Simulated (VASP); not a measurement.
# ScBC (P6_3/mmc) in VASP: further runs

The runs below take ScBC through single point, with PBEsol.

Program: VASP 6.6.1. These are calculated values, not measurements. Logs are shortened: lines on timing, memory, paths and dates and some standing lists are left out, and cuts for length are marked.

**1. The cell of the first run**

It takes space group P6_3/mmc (No. 194, hexagonal). The conventional cell has a = 2.916 Å, b = 2.916 Å, c = 7.316 Å, α = 90.00°, β = 90.00°, γ = 120.00°. Sc (site symmetry -3m) has 6 B at 2.49 Å and 6 C at 2.49 Å and 6 Sc at 2.92 Å within 3.3 Å. B (site symmetry -6m2) has 3 C at 1.68 Å within 2.2 Å. C (site symmetry -6m2) has 3 B at 1.68 Å within 2.2 Å.

**2. Single point, PBEsol**

INCAR reads:

```
SYSTEM = ScBC
ALGO = Normal
EDIFF = 1E-6
ENCUT = 600
GGA = PS
GGA_COMPAT = .False.
ISIF = 2
ISMEAR = 1
LASPH = .True.
LCHARG = .False.
LREAL = .False.
LWAVE = .False.
NBANDS = 27
NELM = 120
PREC = Accurate
SIGMA = 0.5
```

KPOINTS reads:

```
k-points
0
Gamma
  8 8 3
  0 0 0
```

POSCAR reads:

```
ScBC
1.0
    2.9161490700      0.0000000000      0.0000000000
   -1.4580745350      2.5254591758      0.0000000000
    0.0000000000      0.0000000000      7.3161141400
Sc B C
2 2 2
Direct
    0.0000000000      0.0000000000      0.0000000000
    0.0000000000      0.0000000000      0.5000000000
    0.6666666667      0.3333333333      0.2500000000
    0.3333333333      0.6666666667      0.7500000000
    0.6666666667      0.3333333333      0.7500000000
    0.3333333333      0.6666666667      0.2500000000
```

Potentials or basis: VASP PAW PBE potentials, release 64 (Sc_sv, B, C).

Started as:

```bash
> cat potpaw_PBE.64/Sc_sv/POTCAR potpaw_PBE.64/B/POTCAR potpaw_PBE.64/C/POTCAR > POTCAR
> mpirun -np 1 vasp_std > vasp.out
```

OUTCAR:

```text
SYSTEM = ScBC
   EDIFF = 1E-6
   ENCUT = 600
   GGA = PS
   ISIF = 2
   ISMEAR = 1
   LASPH = .True.
   LREAL = .False.
   NELM = 120
   PREC = Accurate

 ion  position               nearest neighbor table
   1  0.000  0.000  0.000-   3 2.49   4 2.49   5 2.49   6 2.49   4 2.49   6 2.49   3 2.49   5 2.49
                             3 2.49   5 2.49   4 2.49   6 2.49
   2  0.000  0.000  0.500-   3 2.49   4 2.49   5 2.49   6 2.49   4 2.49   6 2.49   3 2.49   5 2.49
                             3 2.49   5 2.49   4 2.49   6 2.49
   3  0.667  0.333  0.250-   6 1.68   6 1.68   6 1.68   1 2.49   2 2.49   1 2.49   2 2.49   1 2.49
                             2 2.49
   4  0.333  0.667  0.750-   5 1.68   5 1.68   5 1.68   1 2.49   2 2.49   2 2.49   1 2.49   2 2.49
                             1 2.49
   5  0.667  0.333  0.750-   4 1.68   4 1.68   4 1.68   1 2.49   2 2.49   1 2.49   2 2.49   1 2.49
                             2 2.49
   6  0.333  0.667  0.250-   3 1.68   3 1.68   3 1.68   1 2.49   2 2.49   2 2.49   1 2.49   2 2.49
                             1 2.49

  LATTYP: Found a hexagonal cell.
 ALAT       =     2.9161490700
 C/A-ratio  =     2.5088272116

  Lattice vectors:

 A1 = (   2.9161490700,   0.0000000000,   0.0000000000)
 A2 = (  -1.4580745350,   2.5254591758,   0.0000000000)
 A3 = (   0.0000000000,   0.0000000000,   7.3161141400)

Analysis of symmetry for initial positions (statically):
=====================================================================
 Subroutine PRICEL returns:
 Original cell was already a primitive cell.

 Routine SETGRP: Setting up the symmetry group for a
 hexagonal supercell.

 Subroutine GETGRP returns: Found 24 space group operations
 (whereof 12 operations were pure point group operations)
 out of a pool of 24 trial point group operations.

The static configuration has the point symmetry D_3d.
 The point group associated with its full space group is D_6h.

Analysis of symmetry for dynamics (positions and initial velocities):
=====================================================================
 Subroutine PRICEL returns:
 Original cell was already a primitive cell.

 Routine SETGRP: Setting up the symmetry group for a
 hexagonal supercell.

 Subroutine GETGRP returns: Found 24 space group operations
 (whereof 12 operations were pure point group operations)
 out of a pool of 24 trial point group operations.

The dynamic configuration has the point symmetry D_3d.
 The point group associated with its full space group is D_6h.

 Subroutine INISYM returns: Found 24 space group operations
 (whereof 12 operations are pure point group operations),
 and found     1 'primitive' translations

----------------------------------------------------------------------------------------

                                     Primitive cell

  volume of cell :      53.8804

  direct lattice vectors                    reciprocal lattice vectors
     2.916149070  0.000000000  0.000000000     0.342917998  0.197983798  0.000000000
    -1.458074535  2.525459176  0.000000000     0.000000000  0.395967597  0.000000000
     0.000000000  0.000000000  7.316114140     0.000000000  0.000000000  0.136684582

  length of vectors
     2.916149070  2.916149070  7.316114140     0.395967597  0.395967597  0.136684582

  position of ions in fractional coordinates (direct lattice)
     0.000000000  0.000000000  0.000000000
     0.000000000  0.000000000  0.500000000
     0.666666667  0.333333333  0.250000000
     0.333333333  0.666666667  0.750000000
     0.666666667  0.333333333  0.750000000
     0.333333333  0.666666667  0.250000000

  ion indices of the primitive-cell ions
   primitive index   ion index
                 1           1
                 2           2
                 3           3
                 4           4
                 5           5
                 6           6

----------------------------------------------------------------------------------------

 KPOINTS: k-points

Automatic generation of k-mesh.
 Grid dimensions read from file:
 generate k-points for:    8    8    3

 Generating k-lattice:

  Cartesian coordinates                     Fractional coordinates (reciprocal lattice)
     0.042864750  0.024747975  0.000000000     0.125000000  0.000000000  0.000000000
     0.000000000  0.049495950  0.000000000     0.000000000  0.125000000  0.000000000
     0.000000000  0.000000000  0.045561527     0.000000000  0.000000000  0.333333333

  Length of vectors
     0.049495950  0.049495950  0.045561527

  Shift w.r.t. Gamma in fractional coordinates (k-lattice)
     0.000000000  0.000000000  0.000000000

 Subroutine IBZKPT returns following result:
 ===========================================

 Found     20 irreducible k-points:

 Following reciprocal coordinates:
            Coordinates               Weight
  0.000000  0.000000  0.000000      1.000000
  0.125000  0.000000  0.000000      6.000000
  0.250000  0.000000  0.000000      6.000000
  0.375000  0.000000  0.000000      6.000000
  0.500000  0.000000  0.000000      3.000000
  0.125000  0.125000  0.000000      6.000000
[... 12 lines left out ...]
  0.250000  0.250000  0.333333     12.000000
  0.375000  0.250000  0.333333     12.000000
   k-points           NKPTS =     20   k-points in BZ     NKDIM =     20   number of bands    NBANDS=     27
   number of dos      NEDOS =    301   number of ions     NIONS =      6
   total plane-waves  NPLWV =  34560
   dimension x,y,z NGX =    24 NGY =   24 NGZ =   60
   dimension x,y,z NGXF=    48 NGYF=   48 NGZF=  120
   ions per type =               2   2   2
   NGX,Y,Z   is equivalent  to a cutoff of  13.68, 13.68, 13.63 a.u.
   NGXF,Y,Z  is equivalent  to a cutoff of  27.36, 27.36, 27.27 a.u.
 SYSTEM =  ScBC
   PREC   = accura    normal or accurate (medium, high low for compatibility)
   ISTART =      0    job   : 0-new  1-cont  2-samecut
   ICHARG =      2    charge: 1-file 2-atom 10-const
   ISPIN  =      1    spin polarized calculation?
   LNONCOLLINEAR =      F non collinear calculations
   LSORBIT =      F    spin-orbit coupling
   LASPH  =      T    aspherical Exc in radial PAW
   ENCUT  =  600.0 eV  44.10 Ry    6.64 a.u.   5.82  5.82 14.61*2*pi/ulx,y,z
   NELM   =    120;   NELMIN=  2; NELMDL= -5     # of ELM steps
   EDIFF  = 0.1E-05   stopping-criterion for ELM
   LREAL  =      F    real-space projection
   EDIFFG = 0.1E-04   stopping-criterion for IOM
   NSW    =      0    number of steps for IOM
   IBRION =     -1    ionic relax: 0-MD 1-quasi-New 2-CG
   NFREE  =      0    steps in history (QN), initial steepest desc. (CG)
   ISIF   =      2    stress and relaxation
   ISYM   =      2    0-nonsym 1-usesym 2-fastsym
   POTIM  = 0.5000    time-step for ionic-motion
   TEBEG  =    0.0;   TEEND  =   0.0 temperature during run
   PSTRESS=    0.0 pullay stress
   NELECT =      36.0000    total number of electrons
   NUPDOWN=      -1.0000    fix difference up-down
   EMIN   =  10.00;   EMAX   =-10.00  energy-range for DOS
   EFERMI =   0.00;   METHOD = LEGACY
   ISMEAR =     1;   SIGMA  =   0.50  broadening in eV -4-tet -1-fermi 0-gaus
   EFERMI_NEDOS =   21; number of points for ismear=-14 and -15
   IALGO  =     38    algorithm
   IMIX   =      4    mixing-type and parameters
     AMIX     =   0.40;   BMIX     =  1.00
     AMIX_MAG =   1.60;   BMIX_MAG =  1.00
  volume/ion in A,a.u.               =       8.98        60.60
  Fermi-wavevector in a.u.,A,eV,Ry     =   1.431195  2.704566 27.869074  2.048319
  Thomas-Fermi vector in A             =   2.550958
   LORBIT       =      0    0 simple, 1 ext, 2 COOP (PROOUT), +10 PAW based schemes
   GGA     = PS    functional components
   LHFCALC =     F    Hartree Fock is set to
   AEXX    =    0.0000 exact exchange contribution
   IVDW    =     0    specifies the selected vdW correction
   LEPSILON=     F    determine dielectric tensor
   LRPA    =     F    only Hartree local field effects (RPA)
 non-spin polarized calculation
 Methfessel and Paxton  Order N= 1 SIGMA  =   0.50
  energy-cutoff  :      600.00
  volume of cell :       53.88
 maximum number of plane-waves:      1816
 NGX is ok and might be reduce to    24
   NGX = 11   NGY = 11   NGZ = 29

 number of electron      35.9999997 magnetization

 Free energy of the ion-electron system (eV)
  ---------------------------------------------------
  ext. energy  EPLUGINS =         0.00000000
  ---------------------------------------------------
  free energy    TOTEN  =       -50.81942022 eV

  energy without entropy =      -50.86225504  energy(sigma->0) =      -50.83369849

 E-fermi :   8.6673     XC(G=0): -12.6579

 val. band max:        8.5149568299   @ k =   0.1250   0.0000   0.3333
 cond. band min:       8.9913000836   @ k =   0.1250   0.1250   0.3333
 fundamental gap:      0.4763432537
 Fermi energy:         8.6672670648

 k-point     1 :       0.0000    0.0000    0.0000
  band No.  band energies     occupation
      1     -40.3459      2.00000
      2     -40.3365      2.00000
      3     -19.5538      2.00000
      4     -19.3240      2.00000
      5     -18.6159      2.00000
      6     -18.6159      2.00000
[... 19 lines left out ...]
     26      12.0474     -0.00000
     27      13.2400     -0.00000

 k-point     2 :       0.1250    0.0000    0.0000
  band No.  band energies     occupation
      1     -40.3214      2.00000
      2     -40.3122      2.00000
      3     -19.5113      2.00000
      4     -19.2937      2.00000
      5     -18.7724      2.00000
      6     -18.7570      2.00000
[... 19 lines left out ...]
     26      12.0857     -0.00000
     27      13.2082     -0.00000

 k-point     3 :       0.2500    0.0000    0.0000
  band No.  band energies     occupation
      1     -40.2617      2.00000
      2     -40.2532      2.00000
      3     -19.4072      2.00000
      4     -19.2199      2.00000
      5     -19.1348      2.00000
      6     -19.1067      2.00000
[... 474 lines left out ...]
      1     -40.1742      2.00000
      2     -40.1704      2.00000
      3     -19.4203      2.00000
      4     -19.4025      2.00000
      5     -19.2219      2.00000
      6     -19.1504      2.00000
[... 19 lines left out ...]
     26      13.8320     -0.00000
     27      14.3564     -0.00000

 k-point    20 :       0.3750    0.2500    0.3333
  band No.  band energies     occupation
      1     -40.1564      2.00000
      2     -40.1526      2.00000
      3     -19.4247      2.00000
      4     -19.4070      2.00000
      5     -19.1934      2.00000
      6     -19.1535      2.00000
[... 19 lines left out ...]
     26      14.0359     -0.00000
     27      14.5896     -0.00000

------------------------ aborting loop because EDIFF is reached ----------------------------------------

  FORCE on cell =-STRESS in cart. coord.  units (eV):
  Direction    XX          YY          ZZ          XY          YZ          ZX
  --------------------------------------------------------------------------------------
  -------------------------------------------------------------------------------------
  Total       -1.7122674     -1.7122674     -2.0292562      0.0000000      0.0000000     -0.0000000
  in kB      -50.9156880    -50.9156880    -60.3416126      0.0000000      0.0000000     -0.0000000
  external PRESSURE =     -54.0576629 kB  Pullay stress =       0.0000000 kB

 VOLUME and BASIS-vectors are now :
 -----------------------------------------------------------------------------
  energy-cutoff  :      600.00
  volume of cell :       53.88
      direct lattice vectors                 reciprocal lattice vectors
     2.916149070  0.000000000  0.000000000     0.342917998  0.197983798  0.000000000
    -1.458074535  2.525459176  0.000000000     0.000000000  0.395967597  0.000000000
     0.000000000  0.000000000  7.316114140     0.000000000  0.000000000  0.136684582

 POSITION                                       TOTAL-FORCE (eV/Angst)
 -----------------------------------------------------------------------------------
      0.00000      0.00000      0.00000         0.000000      0.000000     -0.000000
      0.00000      0.00000      3.65806         0.000000      0.000000     -0.000000
      1.45807      0.84182      1.82903         0.000000     -0.000000     -0.000000
     -0.00000      1.68364      5.48709        -0.000000     -0.000000     -0.000000
      1.45807      0.84182      5.48709        -0.000000      0.000000      0.000000
     -0.00000      1.68364      1.82903        -0.000000      0.000000     -0.000000
 -----------------------------------------------------------------------------------
    total drift:                               -0.000000      0.000000      0.000000

  FREE ENERGIE OF THE ION-ELECTRON SYSTEM (eV)
  ---------------------------------------------------
  free  energy   TOTEN  =       -50.8194202199 eV

  energy  without entropy=      -50.8622550387  energy(sigma->0) =      -50.83369849
```

Run time: 93 s. Hardware: 1 thread of Intel Xeon 8259CL, shared host; peak memory 0.16 GiB.

What came out:

| Property | Result |
| --- | --- |
| Free energy | -50.8194 eV |
| Pressure | -5.4 GPa |
| Band gap on the k mesh | zero (bands 18 and 19 overlap by 0.88 eV) |

Stress tensor (GPa, compression positive):
```
-5.09  0.00  0.00
 0.00 -5.09  0.00
 0.00  0.00 -6.03
```

Caveat: the cell stands under tension; the PAW data sets were made with another functional, which shifts forces and pressure a little.

**3. Single point, PBEsol**

INCAR reads:

```
PREC     = Accurate       # precision mode
ENCUT    = 600            # plane-wave cutoff, eV
EDIFF    = 1E-6           # SCF threshold, eV
ISMEAR   = 1              # smearing method
SIGMA    = 0.3            # smearing width, eV
LREAL    = F              # projectors in reciprocal space
LASPH    = T              # aspherical terms in the spheres
NELM     = 120            # most SCF steps
ALGO     = Normal         # electronic algorithm
ISIF     = 2              # what is computed and relaxed
LWAVE    = F              # write WAVECAR
LCHARG   = F              # write CHGCAR
GGA      = PS             # functional
NBANDS   = 27             # bands
GGA_COMPAT= F
```

KPOINTS reads:

```
regular mesh
0
Gamma
  8 8 3
```

POSCAR is that of step 2.

Potentials or basis: VASP PAW PBE potentials, release 64 (Sc_sv, B, C).

Started as:

```bash
> cat potpaw_PBE.64/Sc_sv/POTCAR potpaw_PBE.64/B/POTCAR potpaw_PBE.64/C/POTCAR > POTCAR
> mpirun -np 1 vasp_std > vasp.out
```

It took 91 s on 1 thread of Intel Xeon 8259CL, shared host; peak memory 0.16 GiB.

The run converged. Its results:

- Free energy: -50.8321 eV
- Pressure: -5.3 GPa
- Band gap on the k mesh: zero (bands 18 and 19 overlap by 0.88 eV)

Stress tensor (GPa, compression positive):
```
-4.82  0.00  0.00
 0.00 -4.82  0.00
 0.00  0.00 -6.27
```

Levels at points of the mesh, in eV from the Fermi level:
```
           k point  band 14  band 15  band 16  band 17  band 18  band 19  band 20  band 21  band 22  band 23
(0.00, 0.00, 0.00)    -3.49    -2.93    -2.93    -2.32     0.45     1.31     1.31     1.52     1.52     2.91
(0.50, 0.00, 0.00)    -5.28    -5.15    -3.82    -3.76    -2.08     0.83     2.45     2.51     3.11     3.26
```

Caveat: the cell stands under tension; the PAW data sets were made with another functional, which shifts forces and pressure a little.

The gap in the log of VASP goes by the Fermi energy; the results here count the filled bands.